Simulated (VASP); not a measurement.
# BaPdO3 (Pm-3m) in VASP: notebook, part 2 of 2

VASP 6.6.1.

### 3 Single point, PBEsol

This run uses another cell than the first one, of 14.42 Å³/atom, 1.025 times its volume.

Input file INCAR:

```
PREC = Accurate
ENCUT = 520
EDIFF = 1E-6
ISMEAR = -1
SIGMA = 0.1
LREAL = False
LASPH = True
NELM = 60
ALGO = Normal
ISIF = 2
LWAVE = False
LCHARG = False
GGA = PS
NBANDS = 27
```

Input file KPOINTS:

```
regular mesh
0
Gamma
  6 6 6
```

Input file POSCAR:

```
BaPdO3
1.0
    4.1623894812      0.0000000000      0.0000000000
    0.0000000000      4.1623894812      0.0000000000
    0.0000000000      0.0000000000      4.1623894812
Ba Pd O
1 1 3
Direct
    0.0000000000      0.0000000000      0.0000000000
    0.5000000000      0.5000000000      0.5000000000
    0.0000000000      0.5000000000      0.5000000000
    0.5000000000      0.0000000000      0.5000000000
    0.5000000000      0.5000000000      0.0000000000
```

Potentials or basis: VASP PAW PBE potentials, release 64 (Ba_sv, Pd, O).

Launch:

```sh
$ cat potpaw_PBE.64/Ba_sv/POTCAR potpaw_PBE.64/Pd/POTCAR potpaw_PBE.64/O/POTCAR > POTCAR
$ mpirun -np 1 vasp_std > vasp.out
```

OUTCAR:

```text
PREC = Accurate
   ENCUT = 520
   EDIFF = 1E-6
   ISMEAR = -1
   LREAL = False
   LASPH = True
   NELM = 60
   ISIF = 2
   GGA = PS

 ion  position               nearest neighbor table
   1  0.000  0.000  0.000-   3 2.94   4 2.94   5 2.94   3 2.94   4 2.94   3 2.94   5 2.94   3 2.94
                             4 2.94   5 2.94   4 2.94   5 2.94   2 3.60   2 3.60   2 3.60   2 3.60
   2  0.500  0.500  0.500-   3 2.08   4 2.08   5 2.08   5 2.08   4 2.08   3 2.08   1 3.60   1 3.60
                             1 3.60   1 3.60   1 3.60   1 3.60   1 3.60   1 3.60
   3  0.000  0.500  0.500-   2 2.08   2 2.08   1 2.94   1 2.94   1 2.94   1 2.94
   4  0.500  0.000  0.500-   2 2.08   2 2.08   1 2.94   1 2.94   1 2.94   1 2.94
[... 800 lines left out ...]
  Total       -4.5310210     -4.5310210     -4.5310210      0.0000000      0.0000000     -0.0000000
  in kB     -100.6650030   -100.6650030   -100.6650030      0.0000000      0.0000000     -0.0000000
  external PRESSURE =    -100.6650030 kB  Pullay stress =       0.0000000 kB

 VOLUME and BASIS-vectors are now :
 -----------------------------------------------------------------------------
  energy-cutoff  :      520.00
  volume of cell :       72.12
      direct lattice vectors                 reciprocal lattice vectors
     4.162389481  0.000000000  0.000000000     0.240246619  0.000000000  0.000000000
     0.000000000  4.162389481  0.000000000     0.000000000  0.240246619  0.000000000
     0.000000000  0.000000000  4.162389481     0.000000000  0.000000000  0.240246619

 POSITION                                       TOTAL-FORCE (eV/Angst)
 -----------------------------------------------------------------------------------
      0.00000      0.00000      0.00000         0.000000      0.000000      0.000000
      2.08119      2.08119      2.08119         0.000000      0.000000      0.000000
      0.00000      2.08119      2.08119         0.000000      0.000000      0.000000
      2.08119      0.00000      2.08119         0.000000      0.000000      0.000000
      2.08119      2.08119      0.00000         0.000000      0.000000      0.000000
 -----------------------------------------------------------------------------------
    total drift:                                0.000000     -0.000000     -0.000000

  FREE ENERGIE OF THE ION-ELECTRON SYSTEM (eV)
  ---------------------------------------------------
  free  energy   TOTEN  =       -30.5132965631 eV

  energy  without entropy=      -30.3497080178  energy(sigma->0) =      -30.43150229
```

OSZICAR:

```text
N       E                     dE             d eps       ncg     rms          rms(c)
DAV:   1     0.235916194379E+03    0.23592E+03   -0.20127E+04  1080   0.135E+03
DAV:   2    -0.231505947724E+02   -0.25907E+03   -0.25003E+03  1291   0.296E+02
DAV:   3    -0.383966256929E+02   -0.15246E+02   -0.15077E+02  1366   0.746E+01
DAV:   4    -0.386388282527E+02   -0.24220E+00   -0.24180E+00  1412   0.854E+00
DAV:   5    -0.386438784534E+02   -0.50502E-02   -0.50496E-02  1342   0.866E-01    0.247E+01
DAV:   6    -0.349124672116E+02    0.37314E+01   -0.43532E+01  1203   0.531E+01    0.301E+01
DAV:   7    -0.305830768829E+02    0.43294E+01   -0.12607E+01  1151   0.315E+01    0.602E+00
DAV:   8    -0.305292373147E+02    0.53840E-01   -0.10048E+00  1196   0.687E+00    0.368E+00
DAV:   9    -0.305142135270E+02    0.15024E-01   -0.39168E-02  1270   0.156E+00    0.138E+00
DAV:  10    -0.305133495866E+02    0.86394E-03   -0.55178E-03  1372   0.550E-01    0.281E-01
DAV:  11    -0.305132677549E+02    0.81832E-04   -0.87861E-04  1391   0.232E-01    0.734E-02
DAV:  12    -0.305132966088E+02   -0.28854E-04   -0.53754E-05  1273   0.609E-02    0.100E-02
DAV:  13    -0.305132965631E+02    0.45696E-07   -0.45056E-06  1269   0.166E-02
   1 F= -.30513297E+02 E0= -.30431502E+02  d E =-.163589E+00
```

Run time: 18 s. Hardware: 1 thread of AMD EPYC 9R45 (Zen 5), shared host; peak memory 0.16 GiB.

Results:

* Free energy: -30.5133 eV
* Pressure: -10.1 GPa
* Band gap on the k mesh: none (metal or under the smearing width)

Caveat: the PAW data sets were made with another functional, which shifts forces and pressure a little.

### 4 Single point, PBEsol

This run uses another cell than the first one, of 14.77 Å³/atom, 1.050 times its volume.

Input file INCAR:

```
PREC = Accurate ; ENCUT = 520
EDIFF = 1E-6 ; ISMEAR = -1
SIGMA = 0.1 ; LREAL = F
LASPH = T ; NELM = 80
ALGO = Normal ; ISIF = 2
LWAVE = F ; LCHARG = F
GGA = PS ; NBANDS = 27
```

Input file KPOINTS:

```
Automatic mesh
0
Gamma
  6 6 6
```

Changes to POSCAR since step 3:

```diff
@@ -2,5 +2,5 @@
 1.0
-    4.1623894812      0.0000000000      0.0000000000
-    0.0000000000      4.1623894812      0.0000000000
-    0.0000000000      0.0000000000      4.1623894812
+    4.1959585879      0.0000000000      0.0000000000
+    0.0000000000      4.1959585879      0.0000000000
+    0.0000000000      0.0000000000      4.1959585879
 Ba Pd O
```

Launch:

```sh
$ cat potpaw_PBE.64/Ba_sv/POTCAR potpaw_PBE.64/Pd/POTCAR potpaw_PBE.64/O/POTCAR > POTCAR
$ mpirun -np 1 vasp_std > vasp.out
```

It took 18 s on 1 thread of AMD EPYC 9R45 (Zen 5), shared host; peak memory 0.16 GiB.

The run converged. Its results:

- Free energy: -30.3926 eV
- Pressure: -12.2 GPa
- Band gap on the k mesh: none (metal or under the smearing width)

Levels at points of the mesh, in eV from the Fermi level:
```
           k point  band 17  band 18  band 19  band 20  band 21  band 22
(0.00, 0.00, 0.00)    -1.20    -1.20    -0.70    -0.70    -0.70     4.73
(0.50, 0.00, 0.00)    -1.20    -1.20     0.04     0.04     1.21     6.34
(0.50, 0.50, 0.00)    -0.30    -0.26    -0.21    -0.21     3.48     6.83
(0.50, 0.50, 0.50)     0.25     0.25     0.25     3.48     3.48     5.89
```

Caveat: the PAW data sets were made with another functional, which shifts forces and pressure a little. Spin-orbit coupling is left out, which matters for the levels of Ba.

### 5 Single point, PBEsol

This run uses another cell than the first one, of 15.13 Å³/atom, 1.075 times its volume.

Input file INCAR:

```
  ALGO = Normal
  EDIFF = 1E-6
  ENCUT = 520
  GGA = PS
  ISIF = 2
  ISMEAR = -1
  LASPH = True
  LCHARG = True
  LELF = True
  LREAL = False
  LVHAR = True
  LWAVE = False
  NBANDS = 27
  NELM = 80
  PREC = Accurate
  SIGMA = 0.1
```

Input file KPOINTS:

```
k-points
0
Gamma
  6 6 6
```

Changes to POSCAR since step 4:

```diff
@@ -2,5 +2,5 @@
 1.0
-    4.1959585879      0.0000000000      0.0000000000
-    0.0000000000      4.1959585879      0.0000000000
-    0.0000000000      0.0000000000      4.1959585879
+    4.2289989923      0.0000000000      0.0000000000
+    0.0000000000      4.2289989923      0.0000000000
+    0.0000000000      0.0000000000      4.2289989923
 Ba Pd O
```

Launch:

```sh
$ cat potpaw_PBE.64/Ba_sv/POTCAR potpaw_PBE.64/Pd/POTCAR potpaw_PBE.64/O/POTCAR > POTCAR
$ mpirun -np 1 vasp_std > vasp.out
```

Run time: 20 s. Hardware: 1 thread of AMD EPYC 9R45 (Zen 5), shared host; peak memory 0.16 GiB.

Results (log left out):

```
Free energy            : -30.2505 eV
Pressure               : -14.0 GPa
Band gap on the k mesh : none (metal or under the smearing width)
```

Levels at points of the mesh, in eV from the Fermi level:
```tsv
k point	band 16	band 17	band 18	band 19	band 20	band 21	band 22	band 23
(0.00, 0.00, 0.00)	-1.14	-1.14	-1.14	-0.67	-0.67	-0.67	4.73	4.73
(0.50, 0.00, 0.00)	-1.57	-1.14	-1.14	0.04	0.04	1.13	6.29	6.56
(0.50, 0.50, 0.00)	-0.36	-0.34	-0.25	-0.20	-0.20	3.36	6.74	7.22
(0.50, 0.50, 0.50)	-0.29	0.23	0.23	0.23	3.36	3.36	5.84	5.84
```

Caveat: the PAW data sets were made with another functional, which shifts forces and pressure a little.

### 6 Single point, PBEsol

This run uses another cell than the first one, of 15.48 Å³/atom, 1.100 times its volume.

Input file INCAR:

```
  PREC = Accurate
  ENCUT = 520
  EDIFF = 1E-7
  ISMEAR = -1
  SIGMA = 0.1
  LREAL = F
  LASPH = T
  NELM = 80
  ALGO = Normal
  ISIF = 2
  LWAVE = F
  LCHARG = F
  GGA = PS
  NBANDS = 27
```

Input file KPOINTS:

```
Automatic mesh
0
Gamma
  6 6 6
```

Changes to POSCAR since step 5:

```diff
@@ -2,5 +2,5 @@
 1.0
-    4.2289989923      0.0000000000      0.0000000000
-    0.0000000000      4.2289989923      0.0000000000
-    0.0000000000      0.0000000000      4.2289989923
+    4.2615310322      0.0000000000      0.0000000000
+    0.0000000000      4.2615310322      0.0000000000
+    0.0000000000      0.0000000000      4.2615310322
 Ba Pd O
```

Potentials or basis: VASP PAW PBE potentials, release 64 (Ba_sv, Pd, O).

Launch:

```sh
$ cat potpaw_PBE.64/Ba_sv/POTCAR potpaw_PBE.64/Pd/POTCAR potpaw_PBE.64/O/POTCAR > POTCAR
$ mpirun -np 1 vasp_std > vasp.out
```

Wall time 20 s (1 thread of AMD EPYC 9R45 (Zen 5), shared host); peak memory 0.17 GiB.

The run converged. Its results:

- Free energy: -30.0902 eV
- Pressure: -15.5 GPa
- Band gap on the k mesh: none (metal or under the smearing width)

Levels at points of the mesh, in eV from the Fermi level:
| k point | band 16 | band 17 | band 18 | band 19 | band 20 | band 21 | band 22 | band 23 |
| --- | --- | --- | --- | --- | --- | --- | --- | --- |
| (0.00, 0.00, 0.00) | -1.08 | -1.08 | -1.08 | -0.65 | -0.65 | -0.65 | 4.73 | 4.73 |
| (0.50, 0.00, 0.00) | -1.57 | -1.09 | -1.09 | 0.04 | 0.04 | 1.06 | 6.24 | 6.47 |
| (0.50, 0.50, 0.00) | -0.38 | -0.33 | -0.25 | -0.19 | -0.19 | 3.24 | 6.66 | 7.14 |
| (0.50, 0.50, 0.50) | -0.27 | 0.21 | 0.21 | 0.21 | 3.24 | 3.24 | 5.79 | 5.79 |

Caveat: so large a pressure means that the cell lies far from this level's equilibrium, or that cutoff or potentials fall short; the potentials were made for another functional, which shifts forces and pressure.

### 7 Overview

```csv
cell,gap on the mesh (eV),pressure (GPa)
"Pm-3m, 14.07 Å³/atom",none,-7.6
"Pm-3m, 14.42 Å³/atom",none,-10.1
"Pm-3m, 14.77 Å³/atom",none,-12.2
"Pm-3m, 15.13 Å³/atom",none,-14.0
"Pm-3m, 15.48 Å³/atom",none,-15.5
```

Alike in all rows: task single point; level PBEsol; potentials or basis VASP PAW PBE potentials, release 64 (Ba_sv, Pd, O); no spin polarisation; k mesh 6 × 6 × 6; cutoff (eV) 520; smearing fermi-dirac 0.1 eV.

Every run on the cell as given and a fine mesh finds a metal.

Caveats: the PAW data sets were made with another functional, which shifts forces and pressure a little (some runs); so large a pressure means that the cell lies far from this level's equilibrium, or that cutoff or potentials fall short (some runs); the potentials were made for another functional, which shifts forces and pressure (some runs).

Absolute energies hang on the potentials; compare differences alone.
